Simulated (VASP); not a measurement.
# MgPd (Pm-3m) in VASP: notebook, part 2 of 2

VASP 6.6.1. The steps go on from the part before.

## 4. Electric field gradients, r2SCAN (13.41 Å³/atom)

This run uses another cell than the first one, of 13.41 Å³/atom.

Input file POSCAR:

```
MgPd
1.0
    2.9933676295      0.0000000000      0.0000000000
    0.0000000000      2.9933676295      0.0000000000
    0.0000000000      0.0000000000      2.9933676295
Mg Pd
1 1
Direct
    0.0000000000      0.0000000000      0.0000000000
    0.5000000000      0.5000000000      0.5000000000
```

Input file INCAR.step1:

```
SYSTEM = MgPd
ALGO = Normal
EDIFF = 1E-4
ENCUT = 520
GGA = PE
ISMEAR = -1
LASPH = .TRUE.
LCHARG = .FALSE.
LREAL = .FALSE.
LWAVE = .TRUE.
NBANDS = 13
NELM = 80
PREC = Accurate
SIGMA = 0.05
```

Input file INCAR.step2:

```
SYSTEM = MgPd
ALGO = Normal
EDIFF = 1E-8
ENCUT = 520
ISIF = 2
ISMEAR = -1
ISTART = 1
LASPH = .TRUE.
LCHARG = .FALSE.
LEFG = .TRUE.
LMIXTAU = .TRUE.
LREAL = .FALSE.
LWAVE = .FALSE.
METAGGA = R2SCAN
NBANDS = 13
NELM = 80
PREC = Accurate
SIGMA = 0.05
```

Input file KPOINTS:

```
k-points
0
G
  11 11 11
  0 0 0
```

Potentials or basis: VASP PAW PBE potentials, release 64 (Mg, Pd).

Run with:

```sh
$ cat potpaw_PBE.64/Mg/POTCAR potpaw_PBE.64/Pd/POTCAR > POTCAR
$ cp INCAR.step1 INCAR
$ mpirun -np 1 vasp_std > vasp.out
$ cp INCAR.step2 INCAR
$ mpirun -np 1 vasp_std > vasp.out
```

OUTCAR:

```text
SYSTEM = MgPd
   EDIFF = 1E-8
   ENCUT = 520
   ISIF = 2
   ISMEAR = -1
   ISTART = 1
   LASPH = .TRUE.
   LREAL = .FALSE.
   METAGGA = R2SCAN
   NELM = 80
   PREC = Accurate

 ion  position               nearest neighbor table
   1  0.000  0.000  0.000-   2 2.59   2 2.59   2 2.59   2 2.59   2 2.59   2 2.59   2 2.59   2 2.59

   2  0.500  0.500  0.500-   1 2.59   1 2.59   1 2.59   1 2.59   1 2.59   1 2.59   1 2.59   1 2.59

  LATTYP: Found a simple cubic cell.
 ALAT       =     2.9933676295

  Lattice vectors:

 A1 = (   2.9933676295,   0.0000000000,   0.0000000000)
 A2 = (   0.0000000000,   2.9933676295,   0.0000000000)
 A3 = (   0.0000000000,   0.0000000000,   2.9933676295)

Analysis of symmetry for initial positions (statically):
=====================================================================
 Subroutine PRICEL returns:
 Original cell was already a primitive cell.

[... 575 lines left out ...]
  volume of cell :       26.82
      direct lattice vectors                 reciprocal lattice vectors
     2.993367629  0.000000000  0.000000000     0.334071896  0.000000000  0.000000000
     0.000000000  2.993367629  0.000000000     0.000000000  0.334071896  0.000000000
     0.000000000  0.000000000  2.993367629     0.000000000  0.000000000  0.334071896

 POSITION                                       TOTAL-FORCE (eV/Angst)
 -----------------------------------------------------------------------------------
      0.00000      0.00000      0.00000         0.000000      0.000000      0.000000
      1.49668      1.49668      1.49668         0.000000      0.000000      0.000000
 -----------------------------------------------------------------------------------
    total drift:                                0.000000     -0.000000     -0.000000

  FREE ENERGIE OF THE ION-ELECTRON SYSTEM (eV)
  ---------------------------------------------------
  free  energy   TOTEN  =       -28.2664759659 eV

  energy  without entropy=      -28.2543149968  energy(sigma->0) =      -28.26039548

 Electric field gradients (V/A^2)
---------------------------------------------------------------------
 ion       V_xx      V_yy      V_zz      V_xy      V_xz      V_yz
---------------------------------------------------------------------
   1       0.000     0.000    -0.000     0.000    -0.000    -0.000
   2      -0.000     0.000     0.000    -0.000    -0.000     0.000
---------------------------------------------------------------------

 Electric field gradients after diagonalization (V/A^2)
 (convention: |V_zz| > |V_xx| > |V_yy|)
----------------------------------------------------------------------
 ion       V_xx      V_yy      V_zz     asymmetry (V_yy - V_xx)/ V_zz
----------------------------------------------------------------------
   1       0.000     0.000    -0.000       0.231
   2       0.000    -0.000     0.000      -1.706
----------------------------------------------------------------------

           NMR quadrupolar parameters

 Cq : quadrupolar parameter    Cq=e*Q*V_zz/h
 eta: asymmetry parameters     (V_yy - V_xx)/ V_zz
 Q  : nuclear electric quadrupole moment in mb (millibarn)
----------------------------------------------------------------------
 ion       Cq(MHz)       eta       Q (mb)
----------------------------------------------------------------------
   1      -0.000       0.231       1.000
   2       0.000      -1.706       1.000
----------------------------------------------------------------------
```

OUTCAR.step1:

```text
SYSTEM = MgPd
   EDIFF = 1E-4
   ENCUT = 520
   GGA = PE
   ISMEAR = -1
   LASPH = .TRUE.
   LREAL = .FALSE.
[... 605 lines left out ...]
      0.00000      0.00000      0.00000         0.000000      0.000000      0.000000
      1.49668      1.49668      1.49668         0.000000      0.000000      0.000000
 -----------------------------------------------------------------------------------
    total drift:                                0.000000     -0.000000     -0.000000

  FREE ENERGIE OF THE ION-ELECTRON SYSTEM (eV)
  ---------------------------------------------------
  free  energy   TOTEN  =        -7.7744985323 eV

  energy  without entropy=       -7.7625671292  energy(sigma->0) =       -7.76853283
```

Wall time 44 s (1 thread of Intel Xeon Platinum 8488C (Sapphire Rapids), shared host); peak memory 0.15 GiB.

What came out:

```
Free energy                             : -28.2665 eV
Pressure                                : 23.5 GPa
Band gap on the k mesh                  : zero (bands 6 and 7 overlap by 2.99 eV)
Largest electric field gradient by atom : under 0.05 V/Å² on every atom
```

Caveat: the cell stands under pressure; the PAW data sets were made with another functional, which shifts forces and pressure a little.

## 5. Electric field gradients, r2SCAN (15.78 Å³/atom)

This run uses another cell than the first one, of 15.78 Å³/atom.

Input file POSCAR:

```
MgPd
1.0
    3.1600000000      0.0000000000      0.0000000000
    0.0000000000      3.1600000000      0.0000000000
    0.0000000000      0.0000000000      3.1600000000
Mg Pd
1 1
Direct
    0.0000000000      0.0000000000      0.0000000000
    0.5000000000      0.5000000000      0.5000000000
```

Input file INCAR.step1:

```
ALGO     = Normal         # electronic algorithm
EDIFF    = 1E-4           # SCF threshold, eV
ENCUT    = 520            # plane-wave cutoff, eV
GGA      = PE             # functional
ISMEAR   = -1             # smearing method
LASPH    = T              # aspherical terms in the spheres
LCHARG   = F              # write CHGCAR
LREAL    = F              # projectors in reciprocal space
LWAVE    = T              # write WAVECAR
NBANDS   = 13             # bands
NELM     = 60             # most SCF steps
PREC     = Accurate       # precision mode
SIGMA    = 0.05           # smearing width, eV
```

Input file INCAR.step2:

```
ALGO     = Normal         # electronic algorithm
EDIFF    = 1E-8           # SCF threshold, eV
ENCUT    = 520            # plane-wave cutoff, eV
ISIF     = 2              # what is computed and relaxed
ISMEAR   = -1             # smearing method
ISTART   = 1            
LASPH    = T              # aspherical terms in the spheres
LCHARG   = F              # write CHGCAR
LEFG     = T            
LMIXTAU  = T            
LREAL    = F              # projectors in reciprocal space
LWAVE    = F              # write WAVECAR
METAGGA  = R2SCAN         # meta-GGA
NBANDS   = 13             # bands
NELM     = 60             # most SCF steps
PREC     = Accurate       # precision mode
SIGMA    = 0.05           # smearing width, eV
```

Input file KPOINTS:

```
k-points
0
Gamma
  11 11 11
```

Potentials or basis: VASP PAW PBE potentials, release 64 (Mg, Pd).

Run with:

```sh
$ cat potpaw_PBE.64/Mg/POTCAR potpaw_PBE.64/Pd/POTCAR > POTCAR
$ cp INCAR.step1 INCAR
$ mpirun -np 1 vasp_std > vasp.out
$ cp INCAR.step2 INCAR
$ mpirun -np 1 vasp_std > vasp.out
```

OUTCAR:

```text
EDIFF = 1E-8
   ENCUT = 520
   ISIF = 2
   ISMEAR = -1
   ISTART = 1
   LASPH = T
   LREAL = F
   METAGGA = R2SCAN
   NELM = 60
   PREC = Accurate

 ion  position               nearest neighbor table
   1  0.000  0.000  0.000-   2 2.74   2 2.74   2 2.74   2 2.74   2 2.74   2 2.74   2 2.74   2 2.74

   2  0.500  0.500  0.500-   1 2.74   1 2.74   1 2.74   1 2.74   1 2.74   1 2.74   1 2.74   1 2.74

  LATTYP: Found a simple cubic cell.
 ALAT       =     3.1600000000

  Lattice vectors:

 A1 = (   3.1600000000,   0.0000000000,   0.0000000000)
 A2 = (   0.0000000000,   3.1600000000,   0.0000000000)
 A3 = (   0.0000000000,   0.0000000000,   3.1600000000)

Analysis of symmetry for initial positions (statically):
=====================================================================
 Subroutine PRICEL returns:
 Original cell was already a primitive cell.

 Routine SETGRP: Setting up the symmetry group for a
 simple cubic supercell.

 Subroutine GETGRP returns: Found 48 space group operations
 (whereof 48 operations were pure point group operations)
 out of a pool of 48 trial point group operations.

The static configuration has the point symmetry O_h .

Analysis of symmetry for dynamics (positions and initial velocities):
=====================================================================
 Subroutine PRICEL returns:
 Original cell was already a primitive cell.

 Routine SETGRP: Setting up the symmetry group for a
 simple cubic supercell.

 Subroutine GETGRP returns: Found 48 space group operations
 (whereof 48 operations were pure point group operations)
 out of a pool of 48 trial point group operations.

The dynamic configuration has the point symmetry O_h .

 Subroutine INISYM returns: Found 48 space group operations
 (whereof 48 operations are pure point group operations),
 and found     1 'primitive' translations

----------------------------------------------------------------------------------------

                                     Primitive cell

  volume of cell :      31.5545

  direct lattice vectors                    reciprocal lattice vectors
     3.160000000  0.000000000  0.000000000     0.316455696  0.000000000  0.000000000
     0.000000000  3.160000000  0.000000000     0.000000000  0.316455696  0.000000000
     0.000000000  0.000000000  3.160000000     0.000000000  0.000000000  0.316455696

  length of vectors
     3.160000000  3.160000000  3.160000000     0.316455696  0.316455696  0.316455696

  position of ions in fractional coordinates (direct lattice)
     0.000000000  0.000000000  0.000000000
     0.500000000  0.500000000  0.500000000

  ion indices of the primitive-cell ions
   primitive index   ion index
                 1           1
                 2           2

----------------------------------------------------------------------------------------

 KPOINTS: k-points

Automatic generation of k-mesh.
 Grid dimensions read from file:
 generate k-points for:   11   11   11

 Generating k-lattice:

  Cartesian coordinates                     Fractional coordinates (reciprocal lattice)
     0.028768700  0.000000000  0.000000000     0.090909091  0.000000000  0.000000000
     0.000000000  0.028768700  0.000000000     0.000000000  0.090909091  0.000000000
     0.000000000  0.000000000  0.028768700     0.000000000  0.000000000  0.090909091
[... 81 lines left out ...]
   LORBIT       =      0    0 simple, 1 ext, 2 COOP (PROOUT), +10 PAW based schemes
   METAGGA = R2SCAN    functional components
   LHFCALC =     F    Hartree Fock is set to
   AEXX    =    0.0000 exact exchange contribution
   IVDW    =     0    specifies the selected vdW correction
   LEPSILON=     F    determine dielectric tensor
   LRPA    =     F    only Hartree local field effects (RPA)
 non-spin polarized calculation
  energy-cutoff  :      520.00
  volume of cell :       31.55
 maximum number of plane-waves:       872
 NGX is ok and might be reduce to    24
   NGX = 11   NGY = 11   NGZ = 11

 number of electron      12.0000002 magnetization

 Free energy of the ion-electron system (eV)
  ---------------------------------------------------
  ext. energy  EPLUGINS =         0.00000000
  ---------------------------------------------------
  free energy    TOTEN  =       -28.55644489 eV

  energy without entropy =      -28.54777138  energy(sigma->0) =      -28.55210814

 E-fermi :   6.7886     XC(G=0): -12.0619

 val. band max:        6.7280644902   @ k =   0.4545   0.1818   0.0909
 cond. band min:       6.7892074157   @ k =   0.4545   0.2727   0.0000
 fundamental gap:      0.0611429255
 Fermi energy:         6.7886332698

 k-point     1 :       0.0000    0.0000    0.0000
  band No.  band energies     occupation
      1      -1.2895      2.00000
      2       2.4725      2.00000
      3       2.4725      2.00000
      4       4.5268      2.00000
      5       4.5268      2.00000
      6       4.5268      2.00000
      7      14.2387      0.00000
      8      14.2387      0.00000
      9      14.2387      0.00000
     10      16.9418      0.00000
     11      16.9418      0.00000
     12      22.3094      0.00000
     13      27.1540      0.00000
[... 354 lines left out ...]
  band No.  band energies     occupation
      1       0.1906      2.00000
      2       2.7951      2.00000
      3       2.9685      2.00000
      4       3.9529      2.00000
      5       4.0299      2.00000
      6       4.4412      2.00000
      7       9.4332      0.00000
      8      14.2082      0.00000
      9      14.9168      0.00000
     10      17.7427      0.00000
     11      21.1338      0.00000
     12      22.1544      0.00000
     13      22.7290      0.00000

 [... further k-points ...]

------------------------ aborting loop because EDIFF is reached ----------------------------------------

  FORCE on cell =-STRESS in cart. coord.  units (eV):
  Direction    XX          YY          ZZ          XY          YZ          ZX
  --------------------------------------------------------------------------------------
  -------------------------------------------------------------------------------------
  Total       -0.1101855     -0.1101855     -0.1101855      0.0000000      0.0000000     -0.0000000
  in kB       -5.5946623     -5.5946623     -5.5946623      0.0000000      0.0000000     -0.0000000
  external PRESSURE =      -5.5946623 kB  Pullay stress =       0.0000000 kB

 VOLUME and BASIS-vectors are now :
 -----------------------------------------------------------------------------
  energy-cutoff  :      520.00
  volume of cell :       31.55
      direct lattice vectors                 reciprocal lattice vectors
     3.160000000  0.000000000  0.000000000     0.316455696  0.000000000  0.000000000
     0.000000000  3.160000000  0.000000000     0.000000000  0.316455696  0.000000000
     0.000000000  0.000000000  3.160000000     0.000000000  0.000000000  0.316455696

 POSITION                                       TOTAL-FORCE (eV/Angst)
 -----------------------------------------------------------------------------------
      0.00000      0.00000      0.00000         0.000000      0.000000      0.000000
      1.58000      1.58000      1.58000         0.000000      0.000000      0.000000
 -----------------------------------------------------------------------------------
    total drift:                                0.000000     -0.000000     -0.000000

  FREE ENERGIE OF THE ION-ELECTRON SYSTEM (eV)
  ---------------------------------------------------
  free  energy   TOTEN  =       -28.5564448894 eV

  energy  without entropy=      -28.5477713830  energy(sigma->0) =      -28.55210814

 Electric field gradients (V/A^2)
---------------------------------------------------------------------
 ion       V_xx      V_yy      V_zz      V_xy      V_xz      V_yz
---------------------------------------------------------------------
   1       0.000     0.000     0.000    -0.000    -0.000     0.000
   2      -0.000    -0.000     0.000    -0.000     0.000    -0.000
---------------------------------------------------------------------

 Electric field gradients after diagonalization (V/A^2)
 (convention: |V_zz| > |V_xx| > |V_yy|)
----------------------------------------------------------------------
 ion       V_xx      V_yy      V_zz     asymmetry (V_yy - V_xx)/ V_zz
----------------------------------------------------------------------
   1       0.000     0.000     0.000      -0.102
   2      -0.000     0.000    -0.000      -1.326
----------------------------------------------------------------------

           NMR quadrupolar parameters

 Cq : quadrupolar parameter    Cq=e*Q*V_zz/h
 eta: asymmetry parameters     (V_yy - V_xx)/ V_zz
 Q  : nuclear electric quadrupole moment in mb (millibarn)
----------------------------------------------------------------------
 ion       Cq(MHz)       eta       Q (mb)
----------------------------------------------------------------------
   1       0.000      -0.102       1.000
   2      -0.000      -1.326       1.000
----------------------------------------------------------------------
```

It took 40 s on 1 thread of Intel Xeon Platinum 8488C (Sapphire Rapids), shared host; peak memory 0.16 GiB.

Results:

```yaml
Free_energy: -28.5564 eV
Pressure: -0.6 GPa
Band_gap_on_the_k_mesh: zero (bands 6 and 7 overlap by 2.92 eV)
Largest_electric_field_gradient_by_atom: under 0.05 V/Å² on every atom
```

Levels at points of the mesh, in eV from the Fermi level:
```
           k point  band 4  band 5  band 6  band 7  band 8  band 9
(0.00, 0.00, 0.00)   -2.26   -2.26   -2.26    7.45    7.45    7.45
```

Caveat: the PAW data sets were made with another functional, which shifts forces and pressure a little.

## 6. The runs side by side

```tsv
cell	gap on the mesh (eV)	pressure (GPa)
a = 2.422 Å, 2 atoms	none	517.0
a = 2.737 Å, 2 atoms	none	118.2
a = 2.993 Å, 2 atoms	none	23.5
a = 3.160 Å, 2 atoms	none	-0.6
```

Alike in all rows: task electric field gradients; level r2SCAN; potentials or basis VASP PAW PBE potentials, release 64 (Mg, Pd); no spin polarisation; k mesh 11 × 11 × 11; cutoff (eV) 520; smearing fermi-dirac 0.05 eV.

Caveats: the PAW data sets were made with another functional, which shifts forces and pressure a little; the cell stands under pressure (at least some runs).

Absolute energies hang on the potentials; compare differences alone.

The gap in the log of VASP goes by the Fermi energy; the results here count the filled bands.